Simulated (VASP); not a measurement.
# TcRu (P-6m2) in VASP: a series of runs

Runs on TcRu. Level: r2SCAN. Tasks: single point.

All numbers are computed with VASP 6.6.1; they aren't measurements. Logs are shortened: lines on timing, memory, paths and dates and some standing lists are left out, and cuts for length are marked.

### 1 The structure

The structure is hexagonal, space group P-6m2 (No. 187). The conventional cell has a = 2.725 Å, b = 2.725 Å, c = 4.313 Å, α = 90.00°, β = 90.00°, γ = 120.00°. Tc (site symmetry -6m2) has 6 Ru at 2.67 Å and 6 Tc at 2.72 Å as nearest neighbours. Ru (site symmetry -6m2) is surrounded by 6 Tc at 2.67 Å and 6 Ru at 2.72 Å.

The cell comes from a database or a generator and needn't be the stable form of this composition.

### 2 Single point, r2SCAN

The input, POSCAR:

```
TcRu
1.0
    2.7248630000      0.0000000000      0.0000000000
   -1.3624315000      2.3598005798      0.0000000000
    0.0000000000      0.0000000000      4.3128940000
Tc Ru
1 1
Direct
    0.0000000000      0.0000000000      0.0000000000
    0.3333330000      0.6666670000      0.5000000000
```

The input, INCAR.step1:

```
SYSTEM = TcRu
PREC = Accurate ; ENCUT = 520
ISMEAR = -1 ; SIGMA = 0.05
LREAL = .False. ; LASPH = .True.
NELM = 60 ; NBANDS = 20
GGA = PE ; ALGO = Normal
EDIFF = 1E-4 ; LWAVE = .True.
LCHARG = .False.
```

The input, INCAR.step2:

```
SYSTEM = TcRu
PREC = Accurate ; ENCUT = 520
EDIFF = 1E-7 ; ISMEAR = -1
SIGMA = 0.05 ; LREAL = .False.
LASPH = .True. ; NELM = 60
ALGO = Normal ; ISIF = 2
LWAVE = .False. ; LCHARG = .False.
METAGGA = R2SCAN ; LMIXTAU = .True.
NBANDS = 20 ; ISTART = 1
```

The input, KPOINTS:

```
Automatic mesh
0
Gamma
  12 12 7
  0 0 0
```

Potentials or basis: VASP PAW PBE potentials, release 64 (Tc_pv, Ru_pv).

Run with:

```sh
$ cat potpaw_PBE.64/Tc_pv/POTCAR potpaw_PBE.64/Ru_pv/POTCAR > POTCAR
$ cp INCAR.step1 INCAR
$ mpirun -np 1 vasp_std > vasp.out
$ cp INCAR.step2 INCAR
$ mpirun -np 1 vasp_std > vasp.out
```

OUTCAR:

```text
SYSTEM = TcRu
   PREC = Accurate
   ENCUT = 520
   EDIFF = 1E-7
   ISMEAR = -1
   LREAL = .False.
   LASPH = .True.
   NELM = 60
   ISIF = 2
   METAGGA = R2SCAN
   ISTART = 1

 ion  position               nearest neighbor table
   1  0.000  0.000  0.000-   2 2.67   2 2.67   2 2.67   2 2.67   2 2.67   2 2.67
   2  0.333  0.667  0.500-   1 2.67   1 2.67   1 2.67   1 2.67   1 2.67   1 2.67

  LATTYP: Found a hexagonal cell.
 ALAT       =     2.7248630000
 C/A-ratio  =     1.5827929698

  Lattice vectors:

 A1 = (   2.7248630000,   0.0000000000,   0.0000000000)
 A2 = (  -1.3624315000,   2.3598005798,   0.0000000000)
 A3 = (   0.0000000000,   0.0000000000,   4.3128940000)

Analysis of symmetry for initial positions (statically):
=====================================================================
 Subroutine PRICEL returns:
 Original cell was already a primitive cell.

 Routine SETGRP: Setting up the symmetry group for a
 hexagonal supercell.

 Subroutine GETGRP returns: Found 12 space group operations
 (whereof 12 operations were pure point group operations)
 out of a pool of 24 trial point group operations.

The static configuration has the point symmetry D_3h.

Analysis of symmetry for dynamics (positions and initial velocities):
=====================================================================
 Subroutine PRICEL returns:
 Original cell was already a primitive cell.

 Routine SETGRP: Setting up the symmetry group for a
 hexagonal supercell.

 Subroutine GETGRP returns: Found 12 space group operations
 (whereof 12 operations were pure point group operations)
 out of a pool of 24 trial point group operations.

The dynamic configuration has the point symmetry D_3h.

 Subroutine INISYM returns: Found 12 space group operations
 (whereof 12 operations are pure point group operations),
 and found     1 'primitive' translations

----------------------------------------------------------------------------------------

                                     Primitive cell

  volume of cell :      27.7325

  direct lattice vectors                    reciprocal lattice vectors
     2.724863000  0.000000000  0.000000000     0.366990928  0.211882311  0.000000000
    -1.362431500  2.359800580  0.000000000     0.000000000  0.423764622  0.000000000
     0.000000000  0.000000000  4.312894000     0.000000000  0.000000000  0.231862874

  length of vectors
     2.724863000  2.724863000  4.312894000     0.423764622  0.423764622  0.231862874

  position of ions in fractional coordinates (direct lattice)
     0.000000000  0.000000000  0.000000000
     0.333333000  0.666667000  0.500000000

  ion indices of the primitive-cell ions
   primitive index   ion index
                 1           1
                 2           2

----------------------------------------------------------------------------------------

 KPOINTS: Automatic mesh

Automatic generation of k-mesh.
 Grid dimensions read from file:
 generate k-points for:   12   12    7

 Generating k-lattice:

  Cartesian coordinates                     Fractional coordinates (reciprocal lattice)
     0.030582577  0.017656859  0.000000000     0.083333333  0.000000000  0.000000000
     0.000000000  0.035313718  0.000000000     0.000000000  0.083333333  0.000000000
     0.000000000  0.000000000  0.033123268     0.000000000  0.000000000  0.142857143

  Length of vectors
     0.035313718  0.035313718  0.033123268

  Shift w.r.t. Gamma in fractional coordinates (k-lattice)
     0.000000000  0.000000000  0.000000000

 Subroutine IBZKPT returns following result:
 ===========================================

 Found     76 irreducible k-points:

 Following reciprocal coordinates:
            Coordinates               Weight
  0.000000  0.000000  0.000000      1.000000
  0.083333  0.000000  0.000000      6.000000
  0.166667 -0.000000  0.000000      6.000000
  0.250000 -0.000000  0.000000      6.000000
  0.333333 -0.000000  0.000000      6.000000
  0.416667 -0.000000  0.000000      6.000000
[... 16 lines left out ...]
  0.250000 -0.000000  0.142857     12.000000
  0.333333 -0.000000  0.142857     12.000000
 [... further k-points ...]
   k-points           NKPTS =     76   k-points in BZ     NKDIM =     76   number of bands    NBANDS=     20
   number of dos      NEDOS =    301   number of ions     NIONS =      2
   total plane-waves  NPLWV =  12800
   dimension x,y,z NGX =    20 NGY =   20 NGZ =   32
   dimension x,y,z NGXF=    40 NGYF=   40 NGZF=   64
   ions per type =               1   1
   NGX,Y,Z   is equivalent  to a cutoff of  12.20, 12.20, 12.33 a.u.
   NGXF,Y,Z  is equivalent  to a cutoff of  24.40, 24.40, 24.67 a.u.
 SYSTEM =  TcRu
   PREC   = accura    normal or accurate (medium, high low for compatibility)
   ISTART =      1    job   : 0-new  1-cont  2-samecut
   ICHARG =      0    charge: 1-file 2-atom 10-const
   ISPIN  =      1    spin polarized calculation?
   LNONCOLLINEAR =      F non collinear calculations
   LSORBIT =      F    spin-orbit coupling
   LASPH  =      T    aspherical Exc in radial PAW
   ENCUT  =  520.0 eV  38.22 Ry    6.18 a.u.   5.07  5.07  8.02*2*pi/ulx,y,z
   NELM   =     60;   NELMIN=  2; NELMDL=  0     # of ELM steps
   EDIFF  = 0.1E-06   stopping-criterion for ELM
   LREAL  =      F    real-space projection
   EDIFFG = 0.1E-05   stopping-criterion for IOM
   NSW    =      0    number of steps for IOM
   IBRION =     -1    ionic relax: 0-MD 1-quasi-New 2-CG
   NFREE  =      0    steps in history (QN), initial steepest desc. (CG)
   ISIF   =      2    stress and relaxation
   ISYM   =      2    0-nonsym 1-usesym 2-fastsym
   POTIM  = 0.5000    time-step for ionic-motion
   TEBEG  =    0.0;   TEEND  =   0.0 temperature during run
   PSTRESS=    0.0 pullay stress
   NELECT =      27.0000    total number of electrons
   NUPDOWN=      -1.0000    fix difference up-down
   EMIN   =  10.00;   EMAX   =-10.00  energy-range for DOS
   EFERMI =   0.00;   METHOD = LEGACY
   ISMEAR =    -1;   SIGMA  =   0.05  broadening in eV -4-tet -1-fermi 0-gaus
   EFERMI_NEDOS =   21; number of points for ismear=-14 and -15
   IALGO  =     38    algorithm
   IMIX   =      4    mixing-type and parameters
     AMIX     =   0.40;   BMIX     =  1.00
     AMIX_MAG =   1.60;   BMIX_MAG =  1.00
  volume/ion in A,a.u.               =      13.87        93.57
  Fermi-wavevector in a.u.,A,eV,Ry     =   1.622557  3.066187 35.819917  2.632690
  Thomas-Fermi vector in A             =   2.716150
   LORBIT       =      0    0 simple, 1 ext, 2 COOP (PROOUT), +10 PAW based schemes
   METAGGA = R2SCAN    functional components
   LHFCALC =     F    Hartree Fock is set to
   AEXX    =    0.0000 exact exchange contribution
   IVDW    =     0    specifies the selected vdW correction
   LEPSILON=     F    determine dielectric tensor
   LRPA    =     F    only Hartree local field effects (RPA)
 non-spin polarized calculation
  energy-cutoff  :      520.00
  volume of cell :       27.73
 maximum number of plane-waves:       760
   NGX = 11   NGY = 11   NGZ = 17

 number of electron      27.0000008 magnetization

 Free energy of the ion-electron system (eV)
  ---------------------------------------------------
  ext. energy  EPLUGINS =         0.00000000
  ---------------------------------------------------
  free energy    TOTEN  =       -51.53617451 eV

  energy without entropy =      -51.52452808  energy(sigma->0) =      -51.53035129

 E-fermi :  12.7189     XC(G=0): -15.3044

 val. band max:       12.7053758577   @ k =   0.2500  -0.0000   0.0000
 cond. band min:      12.7592518724   @ k =   0.0833   0.0000   0.1429
 fundamental gap:      0.0538760147
 Fermi energy:        12.7189118741

 k-point     1 :       0.0000    0.0000    0.0000
  band No.  band energies     occupation
      1     -31.6198      2.00000
      2     -31.0694      2.00000
      3     -31.0694      2.00000
      4     -27.5040      2.00000
      5     -26.9799      2.00000
      6     -26.9799      2.00000
[... 12 lines left out ...]
     19      21.3808      0.00000
     20      24.1468      0.00000

 k-point     2 :       0.0833    0.0000    0.0000
  band No.  band energies     occupation
      1     -31.6067      2.00000
      2     -31.1212      2.00000
      3     -31.0817      2.00000
      4     -27.5015      2.00000
      5     -27.0542      2.00000
      6     -26.9965      2.00000
[... 12 lines left out ...]
     19      21.3808      0.00000
     20      24.1051      0.00000

 k-point     3 :       0.1667   -0.0000    0.0000
  band No.  band energies     occupation
      1     -31.5707      2.00000
      2     -31.2611      2.00000
      3     -31.1152      2.00000
      4     -27.4946      2.00000
      5     -27.2541      2.00000
      6     -27.0411      2.00000
[... 12 lines left out ...]
     19      21.3808      0.00000
     20      23.9537      0.00000

 k-point     4 :       0.2500   -0.0000    0.0000
  band No.  band energies     occupation
      1     -31.5212      2.00000
      2     -31.4493      2.00000
      3     -31.1607      2.00000
      4     -27.5204      2.00000
      5     -27.4852      2.00000
      6     -27.1017      2.00000
[... 12 lines left out ...]
     19      21.3807      0.00000
     20      23.7105      0.00000

 k-point     5 :       0.3333   -0.0000    0.0000
  band No.  band energies     occupation
      1     -31.6341      2.00000
      2     -31.4713      2.00000
      3     -31.2058      2.00000
      4     -27.7794      2.00000
      5     -27.4759      2.00000
      6     -27.1616      2.00000
[... 12 lines left out ...]
     19      23.0802      0.00000
     20      23.3811      0.00000
[... 353 lines left out ...]
      6     -26.9971      2.00000
[... 12 lines left out ...]
     19      21.3808      0.00000
     20      25.0816      0.00000

 k-point    22 :       0.1667   -0.0000    0.1429
  band No.  band energies     occupation
      1     -31.5584      2.00000
      2     -31.2620      2.00000
      3     -31.1147      2.00000
      4     -27.5140      2.00000
      5     -27.2513      2.00000
      6     -27.0420      2.00000
[... 12 lines left out ...]
     19      21.3808      0.00000
     20      25.0351      0.00000

 k-point    23 :       0.2500   -0.0000    0.1429
  band No.  band energies     occupation
      1     -31.5169      2.00000
      2     -31.4491      2.00000
      3     -31.1600      2.00000
      4     -27.5287      2.00000
      5     -27.4832      2.00000
      6     -27.1028      2.00000
[... 12 lines left out ...]
     19      21.3808      0.00000
     20      25.0400      0.00000

 k-point    24 :       0.3333   -0.0000    0.1429
  band No.  band energies     occupation
      1     -31.6390      2.00000
      2     -31.4690      2.00000
      3     -31.2050      2.00000
      4     -27.7743      2.00000
      5     -27.4770      2.00000
      6     -27.1631      2.00000
[... 12 lines left out ...]
     19      21.3808      0.00000
     20      25.0838      0.00000

 [... further k-points ...]

------------------------ aborting loop because EDIFF is reached ----------------------------------------

  FORCE on cell =-STRESS in cart. coord.  units (eV):
  Direction    XX          YY          ZZ          XY          YZ          ZX
  --------------------------------------------------------------------------------------
  -------------------------------------------------------------------------------------
  Total        0.0176426      0.0176426     -0.0357557      0.0000000     -0.0000000     -0.0000000
  in kB        1.0192577      1.0192577     -2.0656997      0.0000000     -0.0000000     -0.0000000
  external PRESSURE =      -0.0090614 kB  Pullay stress =       0.0000000 kB

 VOLUME and BASIS-vectors are now :
 -----------------------------------------------------------------------------
  energy-cutoff  :      520.00
  volume of cell :       27.73
      direct lattice vectors                 reciprocal lattice vectors
     2.724863000  0.000000000  0.000000000     0.366990928  0.211882311  0.000000000
    -1.362431500  2.359800580  0.000000000     0.000000000  0.423764622  0.000000000
     0.000000000  0.000000000  4.312894000     0.000000000  0.000000000  0.231862874

 POSITION                                       TOTAL-FORCE (eV/Angst)
 -----------------------------------------------------------------------------------
      0.00000      0.00000      0.00000         0.000000     -0.000000      0.000000
     -0.00000      1.57320      2.15645        -0.000000      0.000000      0.000000
 -----------------------------------------------------------------------------------
    total drift:                                0.001249     -0.000721      0.000000

  FREE ENERGIE OF THE ION-ELECTRON SYSTEM (eV)
  ---------------------------------------------------
  free  energy   TOTEN  =       -51.5361745057 eV

  energy  without entropy=      -51.5245280841  energy(sigma->0) =      -51.53035129
```

Run time: 92 s. Hardware: 1 thread of Intel Xeon Platinum 8559C (Emerald Rapids), shared host; peak memory 0.17 GiB.

What came out:

```
Free energy            : -51.5362 eV
Pressure               : 0.0 GPa
Band gap on the k mesh : none (metal or under the smearing width)
```

Stress tensor (GPa, compression positive):
```
 0.10  0.00  0.00
 0.00  0.10  0.00
 0.00  0.00 -0.21
```

Levels at points of the mesh, in eV from the Fermi level:
```tsv
k point	band 9	band 10	band 11	band 12	band 13	band 14	band 15	band 16	band 17	band 18
(0.00, 0.00, 0.00)	-2.29	-2.29	-1.97	-1.28	-1.28	-0.94	-0.94	1.62	2.08	2.08
(0.50, 0.00, 0.00)	-5.23	-2.65	-1.64	-1.49	-0.98	1.77	2.83	3.21	4.85	7.05
```

Caveat: the PAW data sets were made with another functional, which shifts forces and pressure a little.

### 3 Single point, r2SCAN

POSCAR is that of step 2.

The input, INCAR.step1:

```
ALGO     = Normal         # electronic algorithm
EDIFF    = 1E-4           # SCF threshold, eV
ENCUT    = 520            # plane-wave cutoff, eV
GGA      = PE             # functional
ISMEAR   = -1             # smearing method
LASPH    = T              # aspherical terms in the spheres
LCHARG   = F              # write CHGCAR
LREAL    = F              # projectors in reciprocal space
LWAVE    = T              # write WAVECAR
NBANDS   = 20             # bands
NELM     = 100            # most SCF steps
PREC     = Accurate       # precision mode
SIGMA    = 0.05           # smearing width, eV
```

The input, INCAR.step2:

```
ALGO     = Normal         # electronic algorithm
EDIFF    = 1E-7           # SCF threshold, eV
ENCUT    = 520            # plane-wave cutoff, eV
ISIF     = 2              # what is computed and relaxed
ISMEAR   = -1             # smearing method
ISTART   = 1            
LASPH    = T              # aspherical terms in the spheres
LCHARG   = F              # write CHGCAR
LMIXTAU  = T            
LREAL    = F              # projectors in reciprocal space
LWAVE    = F              # write WAVECAR
METAGGA  = R2SCAN         # meta-GGA
NBANDS   = 20             # bands
NELM     = 100            # most SCF steps
PREC     = Accurate       # precision mode
SIGMA    = 0.05           # smearing width, eV
```

The input, KPOINTS:

```
k-points
0
Gamma
  12 12 7
```

Potentials or basis: VASP PAW PBE potentials, release 64 (Tc_pv, Ru_pv).

Run with:

```sh
$ cat potpaw_PBE.64/Tc_pv/POTCAR potpaw_PBE.64/Ru_pv/POTCAR > POTCAR
$ cp INCAR.step1 INCAR
$ mpirun -np 1 vasp_std > vasp.out
$ cp INCAR.step2 INCAR
$ mpirun -np 1 vasp_std > vasp.out
```

OUTCAR:

```text
EDIFF = 1E-7
   ENCUT = 520
   ISIF = 2
   ISMEAR = -1
   ISTART = 1
   LASPH = T
   LREAL = F
   METAGGA = R2SCAN
   NELM = 100
   PREC = Accurate

 ion  position               nearest neighbor table
   1  0.000  0.000  0.000-   2 2.67   2 2.67   2 2.67   2 2.67   2 2.67   2 2.67
   2  0.333  0.667  0.500-   1 2.67   1 2.67   1 2.67   1 2.67   1 2.67   1 2.67

  LATTYP: Found a hexagonal cell.
 ALAT       =     2.7248630000
 C/A-ratio  =     1.5827929698

  Lattice vectors:

 A1 = (   2.7248630000,   0.0000000000,   0.0000000000)
[... 188 lines left out ...]
      3     -31.0694      2.00000
      4     -27.5040      2.00000
      5     -26.9799      2.00000
      6     -26.9799      2.00000
[... 541 lines left out ...]
     19      21.3808      0.00000
     20      25.0838      0.00000

 [... further k-points ...]
[... 5 lines left out ...]
  --------------------------------------------------------------------------------------
  -------------------------------------------------------------------------------------
  Total        0.0176426      0.0176426     -0.0357557      0.0000000     -0.0000000     -0.0000000
  in kB        1.0192577      1.0192577     -2.0656997      0.0000000     -0.0000000     -0.0000000
  external PRESSURE =      -0.0090614 kB  Pullay stress =       0.0000000 kB

 VOLUME and BASIS-vectors are now :
 -----------------------------------------------------------------------------
  energy-cutoff  :      520.00
  volume of cell :       27.73
      direct lattice vectors                 reciprocal lattice vectors
     2.724863000  0.000000000  0.000000000     0.366990928  0.211882311  0.000000000
    -1.362431500  2.359800580  0.000000000     0.000000000  0.423764622  0.000000000
     0.000000000  0.000000000  4.312894000     0.000000000  0.000000000  0.231862874

 POSITION                                       TOTAL-FORCE (eV/Angst)
 -----------------------------------------------------------------------------------
      0.00000      0.00000      0.00000         0.000000     -0.000000      0.000000
     -0.00000      1.57320      2.15645        -0.000000      0.000000      0.000000
 -----------------------------------------------------------------------------------
    total drift:                                0.001249     -0.000721      0.000000

  FREE ENERGIE OF THE ION-ELECTRON SYSTEM (eV)
  ---------------------------------------------------
  free  energy   TOTEN  =       -51.5361745057 eV

  energy  without entropy=      -51.5245280841  energy(sigma->0) =      -51.53035129
```

OUTCAR.step1:

```text
EDIFF = 1E-4
   ENCUT = 520
   GGA = PE
   ISMEAR = -1
   LASPH = T
   LREAL = F
[... 772 lines left out ...]
 -----------------------------------------------------------------------------------
      0.00000      0.00000      0.00000         0.000000      0.000000      0.000000
     -0.00000      1.57320      2.15645        -0.000000     -0.000000      0.000000
 -----------------------------------------------------------------------------------
    total drift:                                0.001239     -0.000716      0.000000

  FREE ENERGIE OF THE ION-ELECTRON SYSTEM (eV)
  ---------------------------------------------------
  free  energy   TOTEN  =       -19.7083214990 eV

  energy  without entropy=      -19.6956018608  energy(sigma->0) =      -19.70196168
```

Wall time 76 s (1 thread of Intel Xeon Platinum 8559C (Emerald Rapids), shared host); peak memory 0.17 GiB.

What came out:

- Free energy: -51.5362 eV
- Pressure: 0.0 GPa
- Band gap on the k mesh: none (metal or under the smearing width)

Stress tensor (GPa, compression positive):
```
 0.10  0.00  0.00
 0.00  0.10  0.00
 0.00  0.00 -0.21
```

Caveat: the PAW data sets were made with another functional, which shifts forces and pressure a little.
